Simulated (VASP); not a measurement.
# VGa15N16 (a cell with a defect) in VASP: single point with PBE

Aim: the single point of VGa15N16 (a cell with a defect) with PBE.

Everything below comes from runs of VASP 6.6.1. Logs are shortened: lines on timing, memory, paths and dates and some standing lists are left out, and cuts for length are marked.

## (1) The cell of the first run

The cell holds a defect, 32 atoms: a = 7.878 Å, b = 7.878 Å, c = 7.878 Å, α = 109.47°, β = 109.47°, γ = 109.47°.

## (2) Single point, PBE, collinear spin, ferromagnetic start

Input file INCAR:

```
  PREC = Accurate
  ENCUT = 520
  EDIFF = 1E-6
  ISMEAR = 0
  SIGMA = 0.01
  LREAL = Auto
  LASPH = T
  NELM = 150
  ALGO = Normal
  ISIF = 2
  LWAVE = F
  LCHARG = T
  ISPIN = 2
  MAGMOM = 2 0 0 0 0 0 0 0 0 0 0 0 0 0 0 0 0 0 0 0 0 0 0 0 0 0 0 0 0 0 0 0
  LORBIT = 11
  LMAXMIX = 4
  GGA = PE
  LELF = T
  LVHAR = T
  NBANDS = 170
```

Input file KPOINTS:

```
Automatic mesh
0
Gamma
  2 2 2
  0.5 0.5 0.5
```

Input file POSCAR:

```
VGa15N16
1.0
    4.5484769843      4.5484769843     -4.5484769843
   -4.5484769843     -4.5484769843     -4.5484769843
   -4.5484769843      4.5484769843      4.5484769843
V Ga N
1 15 16
Direct
    0.2500000000      0.0000000000      0.7500000000
    0.5004054632      0.7497907729      0.7500000000
    0.7500000000      0.5000000000      0.7500000000
    0.7500000000      0.0000000000      0.2500000000
   -0.0002092271      1.0000000000      0.0004054632
    0.2500000000      0.7497907729      0.0004054632
    0.5002092271      0.5006146904      0.0002092271
    0.7506146904      0.2502092271      0.0002092271
   -0.0002092271      0.2504054632      0.7500000000
    0.5004054632      0.0000000000      0.4997907729
    0.7493853096      0.7495945368      0.4995945368
   -0.0004054632      0.7495945368      0.2493853096
    0.2500000000      0.5000000000      0.2500000000
    0.5002092271      0.2502092271      0.2506146904
   -0.0004054632      0.4993853096      0.4995945368
    0.2500000000      0.2504054632      0.4997907729
    0.2500000000      0.0000000000      0.0004788829
    0.5000532700      0.7503410051      0.0000532700
    0.7497122649      0.4997122649     -0.0003410051
    0.7502877351      0.0000000000      0.4999467300
   -0.0000532700      0.0000000000      0.2502877351
    0.2500000000      0.7499467300      0.2502877351
    0.4996589949      0.4997122649      0.2497122649
    0.7497122649      0.2496589949      0.2497122649
    0.0003410051      0.2500532700      0.0000532700
    0.5004788829      0.0000000000      0.7500000000
    0.7502877351      0.7499467300      0.7500000000
   -0.0004788829      0.7495211171      0.4995211171
    0.2500000000      0.5002877351      0.4999467300
    0.5000532700      0.2500532700      0.5003410051
   -0.0000532700      0.5002877351      0.7500000000
    0.2500000000      0.2504788829      0.7500000000
```

Potentials or basis: VASP PAW PBE potentials, release 64 (V_sv, Ga_d, N).

On the command line:

```sh
cat potpaw_PBE.64/V_sv/POTCAR potpaw_PBE.64/Ga_d/POTCAR potpaw_PBE.64/N/POTCAR > POTCAR
mpirun -np 1 vasp_std > vasp.out
```

OUTCAR:

```text
PREC = Accurate
   ENCUT = 520
   EDIFF = 1E-6
   ISMEAR = 0
   LREAL = Auto
   LASPH = T
   NELM = 150
   ISIF = 2
   ISPIN = 2
   LORBIT = 11
   GGA = PE

 ion  position               nearest neighbor table
   1  0.250  0.000  0.750-  17 1.97  26 1.97  28 1.97  32 1.97
   2  0.500  0.750  0.750-  27 1.97  29 1.97  18 1.97  26 1.97
   3  0.750  0.500  0.750-  27 1.97  31 1.97  30 1.97  19 1.97
   4  0.750  0.000  0.250-  20 1.97  21 1.97  18 1.97  24 1.97
   5  1.000  0.000  0.000-  21 1.97  27 1.97  25 1.97  17 1.97
   6  0.250  0.750  0.000-  22 1.97  31 1.97  18 1.97  17 1.97
[... 24 lines left out ...]
  31  1.000  0.500  0.750-   9 1.97   3 1.97  15 1.97   6 1.97
  32  0.250  0.250  0.750-   9 1.97  16 1.97   7 1.97   1 1.97

  LATTYP: Found a body centered cubic cell.
 ALAT       =     9.0969539686

  Lattice vectors:

 A1 = (   4.5484769843,   4.5484769843,  -4.5484769843)
 A2 = (  -4.5484769843,  -4.5484769843,  -4.5484769843)
 A3 = (  -4.5484769843,   4.5484769843,   4.5484769843)

Analysis of symmetry for initial positions (statically):
=====================================================================
 Subroutine PRICEL returns:
 Original cell was already a primitive cell.

 Routine SETGRP: Setting up the symmetry group for a
 body centered cubic supercell.

 Subroutine GETGRP returns: Found 24 space group operations
 (whereof  2 operations were pure point group operations)
 out of a pool of 48 trial point group operations.

The static configuration has the point symmetry C_1h.
 The point group associated with its full space group is T_d .

Analysis of symmetry for dynamics (positions and initial velocities):
=====================================================================
 Subroutine PRICEL returns:
 Original cell was already a primitive cell.

 Routine SETGRP: Setting up the symmetry group for a
 body centered cubic supercell.

 Subroutine GETGRP returns: Found 24 space group operations
 (whereof  2 operations were pure point group operations)
 out of a pool of 48 trial point group operations.

The dynamic configuration has the point symmetry C_1h.
 The point group associated with its full space group is T_d .

Analysis of structural, dynamic, and magnetic symmetry:
=====================================================================
 Subroutine PRICEL returns:
 Original cell was already a primitive cell.

 Routine SETGRP: Setting up the symmetry group for a
 body centered cubic supercell.

 Subroutine GETGRP returns: Found 24 space group operations
 (whereof  2 operations were pure point group operations)
 out of a pool of 48 trial point group operations.

The overall configuration has the point symmetry C_1h.
 The point group associated with its full space group is T_d .

 Subroutine INISYM returns: Found 24 space group operations
 (whereof  2 operations are pure point group operations),
 and found     1 'primitive' translations

----------------------------------------------------------------------------------------

                                     Primitive cell

  volume of cell :     376.4073

  direct lattice vectors                    reciprocal lattice vectors
     4.548476984  4.548476984 -4.548476984     0.000000000  0.109926906 -0.109926906
    -4.548476984 -4.548476984 -4.548476984    -0.109926906  0.000000000 -0.109926906
    -4.548476984  4.548476984  4.548476984    -0.109926906  0.109926906  0.000000000

  length of vectors
     7.878193234  7.878193234  7.878193234     0.155460121  0.155460121  0.155460121

  position of ions in fractional coordinates (direct lattice)
     0.250000000  0.000000000  0.750000000
     0.500405463  0.749790773  0.750000000
     0.750000000  0.500000000  0.750000000
     0.750000000  0.000000000  0.250000000
     0.999790773  0.000000000  0.000405463
     0.250000000  0.749790773  0.000405463
[... 24 lines left out ...]
     0.999946730  0.500287735  0.750000000
     0.250000000  0.250478883  0.750000000

  ion indices of the primitive-cell ions
   primitive index   ion index
                 1           1
                 2           2
[... 62 lines left out ...]
   number of dos      NEDOS =    301   number of ions     NIONS =     32
   total plane-waves  NPLWV = 216000
   dimension x,y,z NGX =    60 NGY =   60 NGZ =   60
   dimension x,y,z NGXF=   120 NGYF=  120 NGZF=  120
   ions per type =               1  15  16
   NGX,Y,Z   is equivalent  to a cutoff of  12.66, 12.66, 12.66 a.u.
   NGXF,Y,Z  is equivalent  to a cutoff of  25.32, 25.32, 25.32 a.u.
 SYSTEM =  unknown system
   PREC   = accura    normal or accurate (medium, high low for compatibility)
   ISTART =      0    job   : 0-new  1-cont  2-samecut
   ICHARG =      2    charge: 1-file 2-atom 10-const
   ISPIN  =      2    spin polarized calculation?
   LNONCOLLINEAR =      F non collinear calculations
   LSORBIT =      F    spin-orbit coupling
   LASPH  =      T    aspherical Exc in radial PAW
   ENCUT  =  520.0 eV  38.22 Ry    6.18 a.u.  14.65 14.65 14.65*2*pi/ulx,y,z
   NELM   =    150;   NELMIN=  2; NELMDL= -5     # of ELM steps
   EDIFF  = 0.1E-05   stopping-criterion for ELM
   LREAL  =      T    real-space projection
   EDIFFG = 0.1E-04   stopping-criterion for IOM
   NSW    =      0    number of steps for IOM
   IBRION =     -1    ionic relax: 0-MD 1-quasi-New 2-CG
   NFREE  =      0    steps in history (QN), initial steepest desc. (CG)
   ISIF   =      2    stress and relaxation
   ISYM   =      2    0-nonsym 1-usesym 2-fastsym
   POTIM  = 0.5000    time-step for ionic-motion
   TEBEG  =    0.0;   TEEND  =   0.0 temperature during run
   PSTRESS=    0.0 pullay stress
   NELECT =     288.0000    total number of electrons
   NUPDOWN=      -1.0000    fix difference up-down
   EMIN   =  10.00;   EMAX   =-10.00  energy-range for DOS
   EFERMI =   0.00;   METHOD = LEGACY
   ISMEAR =     0;   SIGMA  =   0.01  broadening in eV -4-tet -1-fermi 0-gaus
   EFERMI_NEDOS =   21; number of points for ismear=-14 and -15
   IALGO  =     38    algorithm
   IMIX   =      4    mixing-type and parameters
     AMIX     =   0.40;   BMIX     =  1.00
     AMIX_MAG =   1.60;   BMIX_MAG =  1.00
  volume/ion in A,a.u.               =      11.76        79.38
  Fermi-wavevector in a.u.,A,eV,Ry     =   1.497337  2.829557 30.504523  2.242019
  Thomas-Fermi vector in A             =   2.609238
   LORBIT       =     11    0 simple, 1 ext, 2 COOP (PROOUT), +10 PAW based schemes
   GGA     = PE    functional components
   LHFCALC =     F    Hartree Fock is set to
   AEXX    =    0.0000 exact exchange contribution
   IVDW    =     0    specifies the selected vdW correction
   LEPSILON=     F    determine dielectric tensor
   LRPA    =     F    only Hartree local field effects (RPA)
 spin polarized calculation
 Gauss-broadening in eV      SIGMA  =   0.01
  energy-cutoff  :      520.00
  volume of cell :      376.41
 maximum number of plane-waves:     10168
 NGX is ok and might be reduce to    60
   NGX = 29   NGY = 29   NGZ = 29

 number of electron     288.0000301 magnetization       1.9989791

 Free energy of the ion-electron system (eV)
  ---------------------------------------------------
  ext. energy  EPLUGINS =         0.00000000
  ---------------------------------------------------
  free energy    TOTEN  =      -200.14187656 eV

  energy without entropy =     -200.14187656  energy(sigma->0) =     -200.14187656

 E-fermi :   7.1901     XC(G=0): -11.5215

 val. band max:        7.0537504534   @ k =  -0.2500   0.2500   0.2500
 cond. band min:       7.9326224980   @ k =  -0.2500   0.2500   0.2500
 fundamental gap:      0.8788720446
 Fermi energy:         7.1901458735

 spin component 1

 k-point     1 :       0.2500    0.2500    0.2500
  band No.  band energies     occupation
      1     -57.9264      1.00000
      2     -31.8423      1.00000
      3     -31.8422      1.00000
      4     -31.8421      1.00000
      5     -10.1411      1.00000
      6     -10.1411      1.00000
[... 307 lines left out ...]
    155      10.2490      0.00000
    156      10.2490      0.00000
 Fermi energy:         7.1901458735

 spin component 2

 k-point     1 :       0.2500    0.2500    0.2500
  band No.  band energies     occupation
      1     -56.2015      1.00000
      2     -30.1459      1.00000
      3     -30.1459      1.00000
      4     -30.1458      1.00000
      5     -10.1363      1.00000
      6     -10.1363      1.00000
[... 307 lines left out ...]
    155      10.2852      0.00000
    156      10.2852      0.00000
 [bands above 156 left out]

------------------------ aborting loop because EDIFF is reached ----------------------------------------

  FORCE on cell =-STRESS in cart. coord.  units (eV):
  Direction    XX          YY          ZZ          XY          YZ          ZX
  --------------------------------------------------------------------------------------
  -------------------------------------------------------------------------------------
  Total        1.8436646      1.8436646      1.8436646     -0.0000000      0.0000000      0.0000000
  in kB        7.8475574      7.8475574      7.8475574     -0.0000000      0.0000000      0.0000000
  external PRESSURE =       7.8475574 kB  Pullay stress =       0.0000000 kB

 VOLUME and BASIS-vectors are now :
 -----------------------------------------------------------------------------
  energy-cutoff  :      520.00
  volume of cell :      376.41
      direct lattice vectors                 reciprocal lattice vectors
     4.548476984  4.548476984 -4.548476984     0.000000000  0.109926906 -0.109926906
    -4.548476984 -4.548476984 -4.548476984    -0.109926906  0.000000000 -0.109926906
    -4.548476984  4.548476984  4.548476984    -0.109926906  0.109926906  0.000000000

 POSITION                                       TOTAL-FORCE (eV/Angst)
 -----------------------------------------------------------------------------------
     -2.27424      4.54848      2.27424         0.000000      0.000000      0.000000
     -4.54568      2.27703     -2.27513         0.012489      0.012489      0.000623
     -2.27424      4.54848     -2.27424         0.000000      0.000000      0.000000
      2.27424      4.54848     -2.27424         0.000000      0.000000      0.000000
      4.54568      4.54937     -4.54568        -0.012489     -0.000623      0.012489
     -2.27513     -2.27144     -4.54568         0.000623      0.012489      0.012489
[... 24 lines left out ...]
     -1.13867      5.68405     -3.41242         0.003306      0.003306      0.020417
     -3.41354      3.40918      1.13494        -0.029155     -0.029155     -0.029155
 -----------------------------------------------------------------------------------
    total drift:                               -0.000025      0.000025     -0.000024

  FREE ENERGIE OF THE ION-ELECTRON SYSTEM (eV)
  ---------------------------------------------------
  free  energy   TOTEN  =      -200.1418765620 eV

  energy  without entropy=     -200.1418765620  energy(sigma->0) =     -200.14187656

 total charge

# of ion       s       p       d       tot
------------------------------------------
    1        2.289   6.222   3.152  11.664
    2        0.787   0.866  10.160  11.812
    3        0.786   0.867  10.162  11.815
    4        0.786   0.867  10.162  11.815
    5        0.787   0.866  10.160  11.812
    6        0.787   0.866  10.160  11.812
[... 24 lines left out ...]
   31        1.227   2.495   0.000   3.722
   32        1.234   2.496   0.000   3.730
--------------------------------------------------
tot         33.738  59.138 155.563 248.439

 magnetization (x)

# of ion       s       p       d       tot
------------------------------------------
    1        0.017   0.010   1.720   1.747
    2        0.005   0.005   0.000   0.010
    3        0.000   0.000   0.000   0.001
    4        0.000   0.000   0.000   0.001
    5        0.005   0.005   0.000   0.010
    6        0.005   0.005   0.000   0.010
[... 24 lines left out ...]
   31        0.001   0.002   0.000   0.003
   32       -0.003  -0.019   0.000  -0.021
--------------------------------------------------
tot          0.078   0.012   1.726   1.816
```

Run time: 19 min. Hardware: 1 thread of Oxide Virtual Turin-like, shared host; peak memory 0.72 GiB.

Results:

* Free energy: -200.1419 eV
* Pressure: 0.8 GPa
* Largest force: 0.050 eV/Å
* Band gap on the k mesh: 0.88 eV
* Net moment: 2.00 μB per cell
* Site moments: V +1.75; Ga +0.01, +0.00 (each value once); N -0.02, +0.00 (each value once) μB
* Valence electrons inside the program's atomic spheres: V 11.66; Ga 11.81; N 3.73, 3.72 (each value once)

Forces on the atoms (eV/Å):
```
V    0.000  0.000  0.000
Ga   0.012  0.012  0.001
Ga   0.000  0.000  0.000
Ga   0.000  0.000  0.000
Ga  -0.012 -0.001  0.012
Ga   0.001  0.012  0.012
Ga  -0.012  0.001 -0.012
Ga  -0.001  0.012 -0.012
Ga  -0.012 -0.012  0.001
Ga   0.012 -0.001 -0.012
Ga  -0.001 -0.012  0.012
Ga   0.012 -0.012 -0.001
Ga   0.000  0.000  0.000
Ga  -0.012  0.012 -0.001
Ga   0.012  0.001  0.012
Ga   0.001 -0.012 -0.012
N   -0.029  0.029  0.029
N    0.003  0.020  0.003
N   -0.003  0.003 -0.020
N   -0.003 -0.020  0.003
N    0.003 -0.020 -0.003
N    0.020 -0.003 -0.003
N   -0.020  0.003 -0.003
N   -0.003  0.020 -0.003
N   -0.020 -0.003  0.003
N    0.029  0.029 -0.029
N   -0.003 -0.003  0.020
N    0.029 -0.029  0.029
N    0.020  0.003  0.003
N    0.003 -0.003 -0.020
N    0.003  0.003  0.020
N   -0.029 -0.029 -0.029
```

Levels at points of the mesh, in eV from the valence-band top:
Spin up:
```tsv
k point	band 141	band 142	band 143	band 144	band 145	band 146	band 147	band 148	band 149	band 150
(0.25, 0.25, 0.25)	-2.52	-2.52	-2.52	-0.07	-0.07	1.39	1.39	1.39	1.96	1.96
```
Spin down:
```
           k point  band 139  band 140  band 141  band 142  band 143  band 144  band 145  band 146  band 147  band 148
(0.25, 0.25, 0.25)     -2.56     -2.56     -2.51     -2.51     -2.51      1.79      1.79      1.79      1.86      1.86
```
